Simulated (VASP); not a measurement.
# InPt3 (Yixunite) (Pm-3m) in VASP: further runs

InPt3 (Yixunite) is run at these levels: r2SCAN; tasks: single point.

Everything below comes from runs of VASP 6.6.1. Logs are shortened: lines on timing, memory, paths and dates and some standing lists are left out, and cuts for length are marked.

## (1) The cell of the first run

Symmetry: Pm-3m, No. 221, cubic system. The conventional cell has a = 4.094 Å, b = 4.094 Å, c = 4.094 Å, α = 90.00°, β = 90.00°, γ = 90.00°. In (site symmetry m-3m) has 12 Pt at 2.90 Å within 3.8 Å. Pt (site symmetry 4/mmm) has 4 In at 2.90 Å and 8 Pt at 2.90 Å within 3.8 Å.

## (2) Single point, r2SCAN

Input file POSCAR:

```
InPt3
1.0
    4.0943427900      0.0000000000      0.0000000000
    0.0000000000      4.0943427900      0.0000000000
    0.0000000000      0.0000000000      4.0943427900
In Pt
1 3
Direct
    0.0000000000      0.0000000000      0.0000000000
    0.5000000000      0.5000000000      0.0000000000
    0.0000000000      0.5000000000      0.5000000000
    0.5000000000      0.0000000000      0.5000000000
```

Input file INCAR.step1:

```
SYSTEM = InPt3
  ALGO = Normal
  EDIFF = 1E-4
  ENCUT = 520
  GGA = PE
  ISMEAR = -1
  LASPH = .TRUE.
  LCHARG = .FALSE.
  LREAL = .FALSE.
  LWAVE = .TRUE.
  NBANDS = 30
  NELM = 80
  PREC = Accurate
  SIGMA = 0.1
```

Input file INCAR.step2:

```
SYSTEM = InPt3
  ALGO = Normal
  EDIFF = 1E-6
  ENCUT = 520
  ISIF = 2
  ISMEAR = -1
  ISTART = 1
  LASPH = .TRUE.
  LCHARG = .TRUE.
  LELF = .TRUE.
  LMIXTAU = .TRUE.
  LREAL = .FALSE.
  LVHAR = .TRUE.
  LWAVE = .FALSE.
  METAGGA = R2SCAN
  NBANDS = 30
  NELM = 80
  PREC = Accurate
  SIGMA = 0.1
```

Input file KPOINTS:

```
k-points
0
G
  8 8 8
  0 0 0
```

Potentials or basis: VASP PAW PBE potentials, release 64 (In_d, Pt).

Run with:

```bash
$ cat potpaw_PBE.64/In_d/POTCAR potpaw_PBE.64/Pt/POTCAR > POTCAR
$ cp INCAR.step1 INCAR
$ mpirun -np 1 vasp_std > vasp.out
$ cp INCAR.step2 INCAR
$ mpirun -np 1 vasp_std > vasp.out
```

OUTCAR:

```text
SYSTEM = InPt3
   EDIFF = 1E-6
   ENCUT = 520
   ISIF = 2
   ISMEAR = -1
   ISTART = 1
   LASPH = .TRUE.
   LREAL = .FALSE.
   METAGGA = R2SCAN
   NELM = 80
   PREC = Accurate

 ion  position               nearest neighbor table
   1  0.000  0.000  0.000-   2 2.90   3 2.90   4 2.90   3 2.90   4 2.90   2 2.90   3 2.90   3 2.90
                             2 2.90   4 2.90   4 2.90   2 2.90
   2  0.500  0.500  0.000-   1 2.90   3 2.90   4 2.90   3 2.90   4 2.90   1 2.90   4 2.90   4 2.90
                             1 2.90   3 2.90   3 2.90   1 2.90
   3  0.000  0.500  0.500-   1 2.90   2 2.90   4 2.90   1 2.90   2 2.90   1 2.90   4 2.90   1 2.90
                             2 2.90   4 2.90   2 2.90   4 2.90
   4  0.500  0.000  0.500-   1 2.90   2 2.90   3 2.90   1 2.90   2 2.90   2 2.90   3 2.90   2 2.90
                             1 2.90   3 2.90   1 2.90   3 2.90

  LATTYP: Found a simple cubic cell.
 ALAT       =     4.0943427900

  Lattice vectors:

 A1 = (   4.0943427900,   0.0000000000,   0.0000000000)
 A2 = (   0.0000000000,   4.0943427900,   0.0000000000)
 A3 = (   0.0000000000,   0.0000000000,   4.0943427900)

Analysis of symmetry for initial positions (statically):
=====================================================================
 Subroutine PRICEL returns:
 Original cell was already a primitive cell.

 Routine SETGRP: Setting up the symmetry group for a
 simple cubic supercell.

 Subroutine GETGRP returns: Found 48 space group operations
 (whereof 48 operations were pure point group operations)
 out of a pool of 48 trial point group operations.

The static configuration has the point symmetry O_h .

Analysis of symmetry for dynamics (positions and initial velocities):
=====================================================================
 Subroutine PRICEL returns:
 Original cell was already a primitive cell.

 Routine SETGRP: Setting up the symmetry group for a
 simple cubic supercell.

 Subroutine GETGRP returns: Found 48 space group operations
 (whereof 48 operations were pure point group operations)
 out of a pool of 48 trial point group operations.

The dynamic configuration has the point symmetry O_h .

 Subroutine INISYM returns: Found 48 space group operations
 (whereof 48 operations are pure point group operations),
 and found     1 'primitive' translations

----------------------------------------------------------------------------------------

                                     Primitive cell

  volume of cell :      68.6361

  direct lattice vectors                    reciprocal lattice vectors
     4.094342790  0.000000000  0.000000000     0.244239442  0.000000000  0.000000000
     0.000000000  4.094342790  0.000000000     0.000000000  0.244239442  0.000000000
     0.000000000  0.000000000  4.094342790     0.000000000  0.000000000  0.244239442

  length of vectors
     4.094342790  4.094342790  4.094342790     0.244239442  0.244239442  0.244239442

  position of ions in fractional coordinates (direct lattice)
     0.000000000  0.000000000  0.000000000
     0.500000000  0.500000000  0.000000000
     0.000000000  0.500000000  0.500000000
     0.500000000  0.000000000  0.500000000

  ion indices of the primitive-cell ions
   primitive index   ion index
                 1           1
                 2           2
                 3           3
                 4           4

----------------------------------------------------------------------------------------

 KPOINTS: k-points

Automatic generation of k-mesh.
 Grid dimensions read from file:
 generate k-points for:    8    8    8

 Generating k-lattice:

  Cartesian coordinates                     Fractional coordinates (reciprocal lattice)
     0.030529930  0.000000000  0.000000000     0.125000000  0.000000000  0.000000000
     0.000000000  0.030529930  0.000000000     0.000000000  0.125000000  0.000000000
     0.000000000  0.000000000  0.030529930     0.000000000  0.000000000  0.125000000

  Length of vectors
     0.030529930  0.030529930  0.030529930

  Shift w.r.t. Gamma in fractional coordinates (k-lattice)
     0.000000000  0.000000000  0.000000000

 Subroutine IBZKPT returns following result:
 ===========================================

 Found     35 irreducible k-points:

 Following reciprocal coordinates:
            Coordinates               Weight
  0.000000  0.000000  0.000000      1.000000
  0.125000  0.000000  0.000000      6.000000
  0.250000  0.000000  0.000000      6.000000
  0.375000  0.000000  0.000000      6.000000
  0.500000  0.000000  0.000000      3.000000
  0.125000  0.125000  0.000000     12.000000
[... 16 lines left out ...]
  0.375000  0.375000  0.125000     24.000000
  0.500000  0.375000  0.125000     24.000000
 [... further k-points ...]
   k-points           NKPTS =     35   k-points in BZ     NKDIM =     35   number of bands    NBANDS=     30
   number of dos      NEDOS =    301   number of ions     NIONS =      4
   total plane-waves  NPLWV =  27000
   dimension x,y,z NGX =    30 NGY =   30 NGZ =   30
   dimension x,y,z NGXF=    60 NGYF=   60 NGZF=   60
   ions per type =               1   3
   NGX,Y,Z   is equivalent  to a cutoff of  12.18, 12.18, 12.18 a.u.
   NGXF,Y,Z  is equivalent  to a cutoff of  24.36, 24.36, 24.36 a.u.
 SYSTEM =  InPt3
   PREC   = accura    normal or accurate (medium, high low for compatibility)
   ISTART =      1    job   : 0-new  1-cont  2-samecut
   ICHARG =      0    charge: 1-file 2-atom 10-const
   ISPIN  =      1    spin polarized calculation?
   LNONCOLLINEAR =      F non collinear calculations
   LSORBIT =      F    spin-orbit coupling
   LASPH  =      T    aspherical Exc in radial PAW
   ENCUT  =  520.0 eV  38.22 Ry    6.18 a.u.   7.61  7.61  7.61*2*pi/ulx,y,z
   NELM   =     80;   NELMIN=  2; NELMDL=  0     # of ELM steps
   EDIFF  = 0.1E-05   stopping-criterion for ELM
   LREAL  =      F    real-space projection
   EDIFFG = 0.1E-04   stopping-criterion for IOM
   NSW    =      0    number of steps for IOM
   IBRION =     -1    ionic relax: 0-MD 1-quasi-New 2-CG
   NFREE  =      0    steps in history (QN), initial steepest desc. (CG)
   ISIF   =      2    stress and relaxation
   ISYM   =      2    0-nonsym 1-usesym 2-fastsym
   POTIM  = 0.5000    time-step for ionic-motion
   TEBEG  =    0.0;   TEEND  =   0.0 temperature during run
   PSTRESS=    0.0 pullay stress
   NELECT =      43.0000    total number of electrons
   NUPDOWN=      -1.0000    fix difference up-down
   EMIN   =  10.00;   EMAX   =-10.00  energy-range for DOS
   EFERMI =   0.00;   METHOD = LEGACY
   ISMEAR =    -1;   SIGMA  =   0.10  broadening in eV -4-tet -1-fermi 0-gaus
   EFERMI_NEDOS =   21; number of points for ismear=-14 and -15
   IALGO  =     38    algorithm
   IMIX   =      4    mixing-type and parameters
     AMIX     =   0.40;   BMIX     =  1.00
     AMIX_MAG =   1.60;   BMIX_MAG =  1.00
  volume/ion in A,a.u.               =      17.16       115.79
  Fermi-wavevector in a.u.,A,eV,Ry     =   1.400813  2.647152 26.698394  1.962277
  Thomas-Fermi vector in A             =   2.523736
   LORBIT       =      0    0 simple, 1 ext, 2 COOP (PROOUT), +10 PAW based schemes
   METAGGA = R2SCAN    functional components
   LHFCALC =     F    Hartree Fock is set to
   AEXX    =    0.0000 exact exchange contribution
   IVDW    =     0    specifies the selected vdW correction
   LEPSILON=     F    determine dielectric tensor
   LRPA    =     F    only Hartree local field effects (RPA)
 non-spin polarized calculation
  energy-cutoff  :      520.00
  volume of cell :       68.64
 maximum number of plane-waves:      1861
   NGX = 15   NGY = 15   NGZ = 15

 number of electron      42.9999977 magnetization

 Free energy of the ion-electron system (eV)
  ---------------------------------------------------
  ext. energy  EPLUGINS =         0.00000000
  ---------------------------------------------------
  free energy    TOTEN  =      -178.71764153 eV

  energy without entropy =     -178.61914131  energy(sigma->0) =     -178.66839142

 E-fermi :   9.6625     XC(G=0): -13.6598

 val. band max:        9.6541948767   @ k =   0.2500   0.2500   0.1250
 cond. band min:       9.6777818719   @ k =   0.3750   0.1250   0.1250
 fundamental gap:      0.0235869951
 Fermi energy:         9.6625240178

 k-point     1 :       0.0000    0.0000    0.0000
  band No.  band energies     occupation
      1      -5.1320      2.00000
      2      -5.1320      2.00000
      3      -5.0938      2.00000
      4      -5.0938      2.00000
      5      -5.0938      2.00000
      6      -0.4604      2.00000
[... 22 lines left out ...]
     29      19.1928      0.00000
     30      19.1928      0.00000

 k-point     2 :       0.1250    0.0000    0.0000
  band No.  band energies     occupation
      1      -5.1252      2.00000
      2      -5.1167      2.00000
      3      -5.0922      2.00000
      4      -5.0878      2.00000
      5      -5.0878      2.00000
      6      -0.2778      2.00000
[... 22 lines left out ...]
     29      19.2101      0.00000
     30      19.5467      0.00000

 k-point     3 :       0.2500    0.0000    0.0000
  band No.  band energies     occupation
      1      -5.1088      2.00000
      2      -5.0882      2.00000
      3      -5.0798      2.00000
      4      -5.0732      2.00000
      5      -5.0732      2.00000
      6       0.2605      2.00000
[... 22 lines left out ...]
     29      18.8489      0.00000
     30      19.1523      0.00000

 k-point     4 :       0.3750    0.0000    0.0000
  band No.  band energies     occupation
      1      -5.0924      2.00000
      2      -5.0841      2.00000
      3      -5.0584      2.00000
      4      -5.0584      2.00000
      5      -5.0427      2.00000
      6       1.1168      2.00000
[... 616 lines left out ...]
     29      20.3102      0.00000
     30      20.3955      0.00000

 k-point    23 :       0.3750    0.3750    0.1250
  band No.  band energies     occupation
      1      -5.1114      2.00000
      2      -5.0696      2.00000
      3      -5.0677      2.00000
      4      -5.0428      2.00000
      5      -4.9865      2.00000
      6       2.4177      2.00000
[... 22 lines left out ...]
     29      19.8727      0.00000
     30      21.2897      0.00000

 k-point    24 :       0.5000    0.3750    0.1250
  band No.  band energies     occupation
      1      -5.1190      2.00000
      2      -5.0685      2.00000
      3      -5.0651      2.00000
      4      -5.0414      2.00000
      5      -4.9759      2.00000
      6       2.8207      2.00000
[... 22 lines left out ...]
     29      19.4189      0.00000
     30      20.9864      0.00000

 [... further k-points ...]
[... 5 lines left out ...]
  --------------------------------------------------------------------------------------
  -------------------------------------------------------------------------------------
  Total       -4.4618011     -4.4618011     -4.4618011      0.0000000     -0.0000000      0.0000000
  in kB     -104.1521368   -104.1521368   -104.1521368      0.0000000     -0.0000000      0.0000000
  external PRESSURE =    -104.1521368 kB  Pullay stress =       0.0000000 kB

 VOLUME and BASIS-vectors are now :
 -----------------------------------------------------------------------------
  energy-cutoff  :      520.00
  volume of cell :       68.64
      direct lattice vectors                 reciprocal lattice vectors
     4.094342790  0.000000000  0.000000000     0.244239442  0.000000000  0.000000000
     0.000000000  4.094342790  0.000000000     0.000000000  0.244239442  0.000000000
     0.000000000  0.000000000  4.094342790     0.000000000  0.000000000  0.244239442

 POSITION                                       TOTAL-FORCE (eV/Angst)
 -----------------------------------------------------------------------------------
      0.00000      0.00000      0.00000         0.000000      0.000000      0.000000
      2.04717      2.04717      0.00000         0.000000      0.000000      0.000000
      0.00000      2.04717      2.04717         0.000000      0.000000      0.000000
      2.04717      0.00000      2.04717         0.000000      0.000000      0.000000
 -----------------------------------------------------------------------------------
    total drift:                                0.000000      0.000000     -0.000000

  FREE ENERGIE OF THE ION-ELECTRON SYSTEM (eV)
  ---------------------------------------------------
  free  energy   TOTEN  =      -178.7176415251 eV

  energy  without entropy=     -178.6191413133  energy(sigma->0) =     -178.66839142
```

Run time: 95 s. Hardware: 1 thread of Intel Xeon 6975P-C (Granite Rapids), shared host; peak memory 0.21 GiB.

What came out:

| Item | Value |
| --- | --- |
| Free energy | -178.7176 eV |
| Pressure | -10.4 GPa |

Caveat: the PAW data sets were made with another functional, which shifts forces and pressure a little; spin-orbit coupling is left out, which moves the levels of the heavy elements.

(Continued in part 2 of 2.)
